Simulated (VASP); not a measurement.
# Sr5In3 (I4/mcm) in VASP: single point with PBEsol

Aim: the single point of Sr5In3 with PBEsol.

Program: VASP 6.6.1. These are calculated values, not measurements. Logs are shortened: lines on timing, memory, paths and dates and some standing lists are left out, and cuts for length are marked.

## Step 1: The cell of the first run

Symmetry: I4/mcm, No. 140, tetragonal system. The conventional cell has a = 8.632 Å, b = 8.632 Å, c = 16.285 Å, α = 90.00°, β = 90.00°, γ = 90.00°. Sr (site symmetry m) has 5 In at 3.48 to 3.61 Å and 11 Sr at 3.85 to 4.75 Å within 4.8 Å. Within 4.6 Å of Sr (site symmetry 4/m) lie 6 In at 3.46 to 4.07 Å and 8 Sr at 3.97 Å. In (site symmetry m2m) has 1 In at 2.84 Å and 8 Sr at 3.46 to 3.50 Å within 3.7 Å. Within 4.7 Å of In (site symmetry 422) lie 10 Sr at 3.61 to 4.07 Å.

## Step 2: Single point, PBEsol

INCAR reads:

```
PREC     = Accurate       # precision mode
ENCUT    = 520            # plane-wave cutoff, eV
EDIFF    = 1E-6           # SCF threshold, eV
ISMEAR   = -1             # smearing method
SIGMA    = 0.05           # smearing width, eV
LREAL    = Auto         
LASPH    = True           # aspherical terms in the spheres
NELM     = 60             # most SCF steps
ALGO     = Normal         # electronic algorithm
ISIF     = 2              # what is computed and relaxed
LWAVE    = False          # write WAVECAR
LCHARG   = True           # write CHGCAR
GGA      = PS             # functional
LVHAR    = True         
NBANDS   = 103            # bands
KPAR     = 4
```

KPOINTS reads:

```
Automatic mesh
0
Gamma
  6 6 6
```

POSCAR reads:

```
Sr5In3
1.0
   -4.3161973663      4.3161973663      8.1424901690
    4.3161973663     -4.3161973663      8.1424901690
    4.3161973663      4.3161973663     -8.1424901690
Sr In
10 6
Direct
    0.0295287098      0.5295287098      0.8507097869
    0.3211810771      0.8211810771      0.8507097869
    0.9704712902      0.4704712902      0.1492902131
    0.0000000000      0.0000000000      0.0000000000
    0.4704712902      0.3211810771      0.5000000000
    0.1788189229      0.0295287098      0.5000000000
    0.6788189229      0.1788189229      0.1492902131
    0.5295287098      0.6788189229      0.5000000000
    0.8211810771      0.9704712902      0.5000000000
    0.5000000000      0.5000000000      0.0000000000
    0.8838690938      0.6161309062      0.5000000000
    0.6161309062      0.1161309062      0.7322618124
    0.1161309062      0.3838690938      0.5000000000
    0.2500000000      0.2500000000      0.0000000000
    0.3838690938      0.8838690938      0.2677381876
    0.7500000000      0.7500000000      0.0000000000
```

Potentials or basis: VASP PAW PBE potentials, release 64 (Sr_sv, In_d).

Run with:

```
$ cat potpaw_PBE.64/Sr_sv/POTCAR potpaw_PBE.64/In_d/POTCAR > POTCAR
$ mpirun -np 4 vasp_std > vasp.out
```

OUTCAR:

```text
PREC = Accurate
   ENCUT = 520
   EDIFF = 1E-6
   ISMEAR = -1
   LREAL = Auto
   LASPH = True
   NELM = 60
   ISIF = 2
   GGA = PS

 ion  position               nearest neighbor table
   1  0.030  0.530  0.851-  15 3.48  13 3.50  11 3.50  14 3.61  16 3.61   3 3.85  10 3.97   4 3.97
                             7 4.28   8 4.50   6 4.50   6 4.50   8 4.50   5 4.55   9 4.55   2 4.75
   2  0.321  0.821  0.851-  15 3.48  13 3.50  11 3.50  14 3.61  16 3.61   7 3.85  10 3.97   4 3.97
                             3 4.28   9 4.50   5 4.50   5 4.50   9 4.50   8 4.55   6 4.55   1 4.75
   3  0.970  0.470  0.149-  12 3.48  11 3.50  13 3.50  14 3.61  16 3.61   1 3.85  10 3.97   4 3.97
                             2 4.28   5 4.50   9 4.50   9 4.50   5 4.50   6 4.55   8 4.55   7 4.75
   4  0.000  0.000  0.000-  13 3.46  11 3.46  15 3.46  12 3.46   7 3.97   1 3.97   2 3.97   3 3.97
                             9 3.97   6 3.97   5 3.97   8 3.97  16 4.07  14 4.07
   5  0.470  0.321  0.500-  13 3.48  15 3.50  12 3.50  16 3.61  14 3.61   8 3.85  10 3.97   4 3.97
                             9 4.28   2 4.50   3 4.50   2 4.50   3 4.50   7 4.55   1 4.55   6 4.75
   6  0.179  0.030  0.500-  13 3.48  12 3.50  15 3.50  14 3.61  16 3.61   9 3.85   4 3.97  10 3.97
                             8 4.28   1 4.50   7 4.50   1 4.50   7 4.50   2 4.55   3 4.55   5 4.75
   7  0.679  0.179  0.149-  12 3.48  11 3.50  13 3.50  14 3.61  16 3.61   2 3.85  10 3.97   4 3.97
                             1 4.28   6 4.50   8 4.50   8 4.50   6 4.50   5 4.55   9 4.55   3 4.75
   8  0.530  0.679  0.500-  11 3.48  12 3.50  15 3.50  16 3.61  14 3.61   5 3.85  10 3.97   4 3.97
                             6 4.28   1 4.50   7 4.50   7 4.50   1 4.50   3 4.55   2 4.55   9 4.75
   9  0.821  0.970  0.500-  11 3.48  15 3.50  12 3.50  14 3.61  16 3.61   6 3.85   4 3.97  10 3.97
                             5 4.28   2 4.50   3 4.50   3 4.50   2 4.50   1 4.55   7 4.55   8 4.75
  10  0.500  0.500  0.000-  11 3.46  13 3.46  15 3.46  12 3.46   8 3.97   1 3.97   2 3.97   3 3.97
                             5 3.97   7 3.97   6 3.97   9 3.97  16 4.07  14 4.07
  11  0.884  0.616  0.500-  13 2.84   4 3.46  10 3.46   8 3.48   9 3.48   3 3.50   1 3.50   2 3.50
                             7 3.50
  12  0.616  0.116  0.732-  15 2.84  10 3.46   4 3.46   3 3.48   7 3.48   6 3.50   8 3.50   5 3.50
                             9 3.50
  13  0.116  0.384  0.500-  11 2.84  10 3.46   4 3.46   6 3.48   5 3.48   3 3.50   1 3.50   7 3.50
                             2 3.50
  14  0.250  0.250  0.000-   1 3.61   2 3.61   3 3.61   5 3.61   7 3.61   8 3.61   6 3.61   9 3.61
                             4 4.07  10 4.07
  15  0.384  0.884  0.268-  12 2.84  10 3.46   4 3.46   1 3.48   2 3.48   5 3.50   9 3.50   8 3.50
                             6 3.50
  16  0.750  0.750  0.000-   1 3.61   2 3.61   3 3.61   6 3.61   7 3.61   9 3.61   5 3.61   8 3.61
                             4 4.07  10 4.07

  LATTYP: Found a body centered tetragonal cell.
 ALAT       =     8.6323947326
 C/A-ratio  =     1.8864962554

  Lattice vectors:

 A1 = (  -4.3161973663,   4.3161973663,   8.1424901690)
 A2 = (   4.3161973663,  -4.3161973663,   8.1424901690)
 A3 = (   4.3161973663,   4.3161973663,  -8.1424901690)

Analysis of symmetry for initial positions (statically):
=====================================================================
 Subroutine PRICEL returns:
 Original cell was already a primitive cell.

 Routine SETGRP: Setting up the symmetry group for a
 body centered tetragonal supercell.

 Subroutine GETGRP returns: Found 16 space group operations
 (whereof  8 operations were pure point group operations)
 out of a pool of 16 trial point group operations.

The static configuration has the point symmetry C_4h.
 The point group associated with its full space group is D_4h.

Analysis of symmetry for dynamics (positions and initial velocities):
=====================================================================
 Subroutine PRICEL returns:
 Original cell was already a primitive cell.

 Routine SETGRP: Setting up the symmetry group for a
 body centered tetragonal supercell.

 Subroutine GETGRP returns: Found 16 space group operations
 (whereof  8 operations were pure point group operations)
 out of a pool of 16 trial point group operations.

The dynamic configuration has the point symmetry C_4h.
 The point group associated with its full space group is D_4h.

 Subroutine INISYM returns: Found 16 space group operations
 (whereof  8 operations are pure point group operations),
 and found     1 'primitive' translations

----------------------------------------------------------------------------------------

                                     Primitive cell

  volume of cell :     606.7640

  direct lattice vectors                    reciprocal lattice vectors
[... 58 lines left out ...]

  Length of vectors
     0.021851941  0.021851941  0.027304389

  Shift w.r.t. Gamma in fractional coordinates (k-lattice)
     0.000000000  0.000000000  0.000000000

 Subroutine IBZKPT returns following result:
 ===========================================

 Found     30 irreducible k-points:

 Following reciprocal coordinates:
            Coordinates               Weight
  0.000000  0.000000  0.000000      1.000000
  0.166667  0.000000 -0.000000      8.000000
  0.333333  0.000000 -0.000000      8.000000
  0.500000  0.000000 -0.000000      4.000000
  0.166667  0.166667 -0.000000      8.000000
  0.333333  0.166667 -0.000000     16.000000
[... 16 lines left out ...]
 -0.333333 -0.333333  0.166667      8.000000
 -0.166667 -0.333333  0.166667      8.000000
 [... further k-points ...]
   k-points           NKPTS =     30   k-points in BZ     NKDIM =     30   number of bands    NBANDS=    103
   number of dos      NEDOS =    301   number of ions     NIONS =     16
   total plane-waves  NPLWV = 512000
   dimension x,y,z NGX =    80 NGY =   80 NGZ =   80
   dimension x,y,z NGXF=   160 NGYF=  160 NGZF=  160
   ions per type =              10   6
   NGX,Y,Z   is equivalent  to a cutoff of  13.07, 13.07, 13.07 a.u.
   NGXF,Y,Z  is equivalent  to a cutoff of  26.14, 26.14, 26.14 a.u.
 SYSTEM =  unknown system
   PREC   = accura    normal or accurate (medium, high low for compatibility)
   ISTART =      0    job   : 0-new  1-cont  2-samecut
   ICHARG =      2    charge: 1-file 2-atom 10-const
   ISPIN  =      1    spin polarized calculation?
   LNONCOLLINEAR =      F non collinear calculations
   LSORBIT =      F    spin-orbit coupling
   LASPH  =      T    aspherical Exc in radial PAW
   ENCUT  =  520.0 eV  38.22 Ry    6.18 a.u.  18.92 18.92 18.92*2*pi/ulx,y,z
   NELM   =     60;   NELMIN=  2; NELMDL= -5     # of ELM steps
   EDIFF  = 0.1E-05   stopping-criterion for ELM
   LREAL  =      T    real-space projection
   EDIFFG = 0.1E-04   stopping-criterion for IOM
   NSW    =      0    number of steps for IOM
   IBRION =     -1    ionic relax: 0-MD 1-quasi-New 2-CG
   NFREE  =      0    steps in history (QN), initial steepest desc. (CG)
   ISIF   =      2    stress and relaxation
   ISYM   =      2    0-nonsym 1-usesym 2-fastsym
   POTIM  = 0.5000    time-step for ionic-motion
   TEBEG  =    0.0;   TEEND  =   0.0 temperature during run
   PSTRESS=    0.0 pullay stress
   NELECT =     178.0000    total number of electrons
   NUPDOWN=      -1.0000    fix difference up-down
   EMIN   =  10.00;   EMAX   =-10.00  energy-range for DOS
   EFERMI =   0.00;   METHOD = LEGACY
   ISMEAR =    -1;   SIGMA  =   0.05  broadening in eV -4-tet -1-fermi 0-gaus
   EFERMI_NEDOS =   21; number of points for ismear=-14 and -15
   IALGO  =     38    algorithm
   IMIX   =      4    mixing-type and parameters
     AMIX     =   0.40;   BMIX     =  1.00
     AMIX_MAG =   1.60;   BMIX_MAG =  1.00
  volume/ion in A,a.u.               =      37.92       255.92
  Fermi-wavevector in a.u.,A,eV,Ry     =   1.087781  2.055608 16.099338  1.183268
  Thomas-Fermi vector in A             =   2.223948
   LORBIT       =      0    0 simple, 1 ext, 2 COOP (PROOUT), +10 PAW based schemes
   GGA     = PS    functional components
   LHFCALC =     F    Hartree Fock is set to
   AEXX    =    0.0000 exact exchange contribution
   IVDW    =     0    specifies the selected vdW correction
   LEPSILON=     F    determine dielectric tensor
   LRPA    =     F    only Hartree local field effects (RPA)
 non-spin polarized calculation
  energy-cutoff  :      520.00
  volume of cell :      606.76
 maximum number of plane-waves:     16392
 NGX is ok and might be reduce to    80
   NGX = 37   NGY = 37   NGZ = 37

 number of electron     178.0000018 magnetization

 Free energy of the ion-electron system (eV)
  ---------------------------------------------------
  ext. energy  EPLUGINS =         0.00000000
  ---------------------------------------------------
  free energy    TOTEN  =       -42.12167922 eV

  energy without entropy =      -41.98865543  energy(sigma->0) =      -42.05516733

 E-fermi :   3.1445     XC(G=0):  -8.6330

 val. band max:        3.1439199599   @ k =  -0.3333   0.1667   0.0000
 cond. band min:       3.1524364693   @ k =  -0.1667   0.1667   0.1667
 fundamental gap:      0.0085165094
 Fermi energy:         3.1444867666

 k-point     1 :       0.0000    0.0000    0.0000
  band No.  band energies     occupation
      1     -32.6844      2.00000
      2     -32.6723      2.00000
      3     -32.6723      2.00000
      4     -32.6718      2.00000
      5     -32.6666      2.00000
      6     -32.6640      2.00000
[... 2485 lines left out ...]
    100       4.7920      0.00000
    101       4.8414      0.00000

 [... further k-points ...]

 [bands above 101 left out]

------------------------ aborting loop because EDIFF is reached ----------------------------------------

  FORCE on cell =-STRESS in cart. coord.  units (eV):
  Direction    XX          YY          ZZ          XY          YZ          ZX
  --------------------------------------------------------------------------------------
  -------------------------------------------------------------------------------------
  Total        0.2577632      0.2577632      0.1100123      0.0000000      0.0000000      0.0000000
  in kB        0.6806310      0.6806310      0.2904906      0.0000000      0.0000000      0.0000000
  external PRESSURE =       0.5505842 kB  Pullay stress =       0.0000000 kB

 VOLUME and BASIS-vectors are now :
 -----------------------------------------------------------------------------
  energy-cutoff  :      520.00
  volume of cell :      606.76
      direct lattice vectors                 reciprocal lattice vectors
    -4.316197366  4.316197366  8.142490169     0.000000000  0.115842710  0.061406276
     4.316197366 -4.316197366  8.142490169     0.115842710  0.000000000  0.061406276
     4.316197366  4.316197366 -8.142490169     0.115842710  0.115842710  0.000000000

 POSITION                                       TOTAL-FORCE (eV/Angst)
 -----------------------------------------------------------------------------------
      5.82993      1.51373     -2.37478        -0.001246     -0.001246     -0.001111
      5.82993      1.51373      2.37478        -0.001246     -0.001246      0.001111
     -1.51373      2.80246     10.51727         0.001246      0.001246      0.001111
      0.00000      0.00000      0.00000        -0.000000      0.000000     -0.000000
      1.51373      2.80246      2.37478        -0.001246      0.001246      0.001111
      1.51373      2.80246     -2.37478        -0.001246      0.001246     -0.001111
[... 8 lines left out ...]
      3.31371     -1.00249      8.14249        -0.002919     -0.002919      0.000000
      0.00000      0.00000     12.21374         0.000000      0.000000     -0.000000
 -----------------------------------------------------------------------------------
    total drift:                               -0.000000     -0.000000      0.000000

  FREE ENERGIE OF THE ION-ELECTRON SYSTEM (eV)
  ---------------------------------------------------
  free  energy   TOTEN  =       -42.1216792233 eV

  energy  without entropy=      -41.9886554304  energy(sigma->0) =      -42.05516733
```

Run time: 28 min. Hardware: 4 MPI ranks of Intel Xeon Platinum 8259CL at 2.50GHz (Skylake/Cascade Lake), shared host; peak memory 1.7 GiB.

What came out:

| Item | Value |
| --- | --- |
| Free energy | -42.1217 eV |
| Pressure | 0.1 GPa |
| Largest force | 0.004 eV/Å |
| Band gap on the k mesh | zero (bands 89 and 90 overlap by 0.43 eV) |

Forces on the atoms (eV/Å):
```
Sr  -0.001 -0.001 -0.001
Sr  -0.001 -0.001  0.001
Sr   0.001  0.001  0.001
Sr   0.000  0.000  0.000
Sr  -0.001  0.001  0.001
Sr  -0.001  0.001 -0.001
Sr   0.001  0.001 -0.001
Sr   0.001 -0.001 -0.001
Sr   0.001 -0.001  0.001
Sr   0.000  0.000  0.000
In   0.003 -0.003  0.000
In   0.003  0.003  0.000
In  -0.003  0.003  0.000
In   0.000  0.000  0.000
In  -0.003 -0.003  0.000
In   0.000  0.000  0.000
```

Caveat: the PAW data sets were made with another functional, which shifts forces and pressure a little; spin-orbit coupling is left out, which moves the levels of the heavy elements.
